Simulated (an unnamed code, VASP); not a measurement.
# C (Diamond): VASP beside the unnamed code, part 2 of 2

Wanted: the spread between two codes on one cell, functional and k mesh. The structure shown is the end of the unnamed-code relaxation below.

VASP 6.6.1 and the unnamed code.

So far. Step 3 (VASP: single point, PBE, pair 1): The run ends at a pressure of -7.14 GPa, with forces up to 0.0056 eV/Å.

**6. VASP: single point, PBE, pair 2 (continued)**

Level of this step: PBE; plane waves and PAW (C) (VASP).

Numbers of over 12 decimals in the logs are rounded to 6 here.

From OUTCAR (step 6):

```text
  Total       -1.1289617     -1.1289617     -0.0053339     -1.1298290      0.0000000      0.0000000
  in kB     -154.7678536   -154.7678536     -0.7312144   -154.8867497      0.0000000      0.0000000
  external PRESSURE =    -103.4223072 kB  Pullay stress =       0.0000000 kB

 POSITION                                       TOTAL-FORCE (eV/Angst)
 -----------------------------------------------------------------------------------
      1.83939      1.83939      1.78045         0.000000      0.000000      0.007801
      2.75908      2.75908      2.66904        -0.000000     -0.000000     -0.007801
 -----------------------------------------------------------------------------------
    total drift:                               -0.000000     -0.000000     -0.000000

  FREE ENERGIE OF THE ION-ELECTRON SYSTEM (eV)
  ---------------------------------------------------
  free  energy   TOTEN  =       -18.1576469956 eV

  energy  without entropy=      -18.1576469956  energy(sigma->0) =      -18.15764700

[... 1 part as in an earlier step ...]

[... 2 further parts left out ...]
[key lines of the parts left out:]
E-fermi :  11.2413
```

The run ends at a pressure of -10.34 GPa, with forces up to 0.0078 eV/Å.

**7. Comparison**

The two programs side by side:

```
              quantity  unnamed   VASP  difference
        pressure (GPa)  -10.26  -10.34       +0.08
gap on the k mesh (eV)   3.573   3.564      +0.008
```

The largest component of a force difference here is 8 meV/Å. A gap on the mesh is an upper bound, since the band edges may lie between its points.

**8. The unnamed code: relaxation, PBE**

This run makes the geometry at which the two programs are then compared. The cell compared in this pair holds 11.79 Å³, against 11.69 Å³ for the pair before.

The structure compared here is the end of the unnamed-code relaxation.

input.yaml reads:

```yaml
crystal:
  lattice:
    - [0.036130036, 1.8211171162, 1.779796618]
    - [1.8211171162, 0.036130036, 1.779796618]
    - [1.8572471522, 1.8572471522, 0.0]
  atoms:
    - { symbol: C, position: [0.5001843687, 0.5001843687, 0.4998156313] }
    - { symbol: C, position: [0.7498156313, 0.7498156313, 0.7501843687] }
  conventional_axes: [[0, 0, 1], [1, -1, 0], [1, 1, -1]]
kpoints:
  mp_grid: { grid: [12, 12, 12] }
hamiltonian:
  xc: pbe
  pseudopotentials: { kind: paw, paw: { folder: soft_1 } }
scf:
  occupations: { method: fixed }
output:
  forces: true
  stress: true
  eigenvalues: true
relax:
  adjacent_minimum: "off"
  f_tol: 0.001
  max_steps: 60
  cell: { stress_tol: 0.01, fix: [a, angles] }
```

Launch:

```
> dft run input.yaml --threads 4 --pin off --max-ram 10240MiB --backend cpu --events-out ev --progress --plain --runs-dir out
```

The log of the run:

```text
[...]
Crystal: 2 atoms, lattice volume = 11.801 Å³
Basis set: ecut = 420 eV, 245 PW (Γ), exchange–correlation on 36×36×36 points (8 copies of the dense FFT grid, shifted against one another)
Bands: 8, of which v1, the nominal top of the filled ones, is band 4 counted from 1 (3 counted from 0)
Symmetry: 8 space group operations
[...]
k-points: 280 of 1728
[...]
--- Band table (eV; the first three rows and the last of 280) ---
[...]
--- Relaxed structure (5 steps of the walk, 5 accepted, 2 SCFs on fresh bases) ---
[...]
cell:  # Å, volume = 11.7858 Å³
    - [0.036292, 1.820956, 1.777881]
    - [1.820956, 0.036292, 1.777881]
    - [1.8572471522, 1.8572471522, 0.0]
  atoms:
    - { symbol: C, position: [0.500190, 0.500190, 0.499810] }
    - { symbol: C, position: [0.749810, 0.749810, 0.750190] }
[key lines of the parts left out:]
SCF converged after 3 iterations
Free energy (F): -501.555919 eV
Fermi energy:    12.864435 eV
P = ⅓ Tr σ = -13.2465 GPa (-132.465 kbar)
```

Run time: 11 s. Hardware: 4 threads of Intel Xeon at 2.50GHz (Skylake/Cascade Lake), shared host; peak memory 0.33 GiB.

**9. VASP: single point, PBE, pair 3**

The same cell, functional and mesh now go to VASP, with its own data sets.

INCAR reads:

```
SYSTEM = C
PREC = Accurate
ENCUT = 600
EDIFF = 1E-06
NELM = 120
ISMEAR = 0
SIGMA = 0.01
LREAL = .FALSE.
ALGO = Normal
GGA = PE
NBANDS = 10
LORBIT = 11
LWAVE = .FALSE.
LCHARG = .FALSE.
ISIF = 2
LASPH = .TRUE.
GGA_COMPAT = .FALSE.
EFERMI = MIDGAP
KPAR = 2
```

POSCAR reads:

```
C
1.0
    0.0362915187      1.8209556335      1.7778807894
    1.8209556335      0.0362915187      1.7778807894
    1.8572471522      1.8572471522      0.0000000000
C
2
Direct
    0.5001898287      0.5001898287      0.4998101713
    0.7498101713      0.7498101713      0.7501898287
```

KPOINTS reads:

```
Automatic mesh
0
Gamma
12 12 12
0 0 0
```

PAW data sets: C (PBE family, release 64).

Launch:

```
> mpirun -np 2 vasp_std
```

The log of the run:

```text
[... set-up lines as in an earlier step ...]
 entering main loop
       N       E                     dE             d eps       ncg     rms          rms(c)
DAV:   1     0.295019034079E+01    0.29502E+01   -0.52220E+03  5802   0.857E+02
DAV:   2    -0.182812539245E+02   -0.21231E+02   -0.20464E+02  7606   0.136E+02
DAV:   3    -0.187017930046E+02   -0.42054E+00   -0.41934E+00  6620   0.156E+01
DAV:   4    -0.187026929647E+02   -0.89996E-03   -0.89990E-03  6092   0.843E-01
[...]
DAV:   9    -0.181328397356E+02   -0.36011E-04   -0.63273E-05  6900   0.690E-02    0.231E-02
DAV:  10    -0.181328604259E+02   -0.20690E-04   -0.16062E-05  5916   0.380E-02    0.480E-03
DAV:  11    -0.181328605319E+02   -0.10594E-06   -0.44216E-07  6210   0.659E-03
   1 F= -.18132861E+02 E0= -.18132861E+02  d E =0.000000E+00
```

From OUTCAR (step 9):

```text
  Total       -1.4685030     -1.4685030     -0.0060929     -1.4704569      0.0000000      0.0000000
  in kB     -199.6303688   -199.6303688     -0.8282832   -199.8959725      0.0000000      0.0000000
  external PRESSURE =    -133.3630069 kB  Pullay stress =       0.0000000 kB

 POSITION                                       TOTAL-FORCE (eV/Angst)
 -----------------------------------------------------------------------------------
      1.85725      1.85725      1.77856        -0.000000     -0.000000      0.010100
      2.78587      2.78587      2.66615         0.000000      0.000000     -0.010100
 -----------------------------------------------------------------------------------
    total drift:                                0.000000      0.000000     -0.000000

  FREE ENERGIE OF THE ION-ELECTRON SYSTEM (eV)
  ---------------------------------------------------
  free  energy   TOTEN  =       -18.1328605319 eV

  energy  without entropy=      -18.1328605319  energy(sigma->0) =      -18.13286053

[... 1 part as in an earlier step ...]

[... 2 further parts left out ...]
[key lines of the parts left out:]
E-fermi :  11.0459
```

The run ends at a pressure of -13.34 GPa, with forces up to 0.010 eV/Å.

**10. Differences**

The two programs side by side:

```csv
quantity,unnamed code,VASP,difference
pressure (GPa),-13.25,-13.34,+0.09
gap on the k mesh (eV),3.335,3.327,+0.008
```

The largest component of a force difference here is 10 meV/Å. A gap on the mesh is an upper bound, since the band edges may lie between its points.

**11. Results**

```json
{
  "difference in gap on the k mesh (single point, PBE, pair 1)": "0.0071 eV",
  "difference in gap on the k mesh (single point, PBE, pair 2)": "0.0084 eV",
  "difference in gap on the k mesh (single point, PBE, pair 3)": "0.0079 eV"
}
```

In words: The difference in gap on the k mesh is 0.0084 eV (single point, PBE, pair 2), within the 0.08 eV picked in this series as the mark of a large difference. 11 further pairs of this series are not shown here. Such differences can come from data sets, numerical settings and the points named under the comparisons, not from the functional's error against experiment.

[Lines on the potential files, build, host, timing and source positions are cut from VASP's logs without a mark.]

[Logs are printed without paths, hosts, clocks, repeated set-up lines and the standing remarks that a program may print on its own settings, such as how far it seeks lower states.]

[Hosts, paths, dates, database ids (printed as entryN), source tags and the programs' standing remarks are cut or masked in the printed files.]

[VASP runs that did not converge can be left out without a line of their own.]
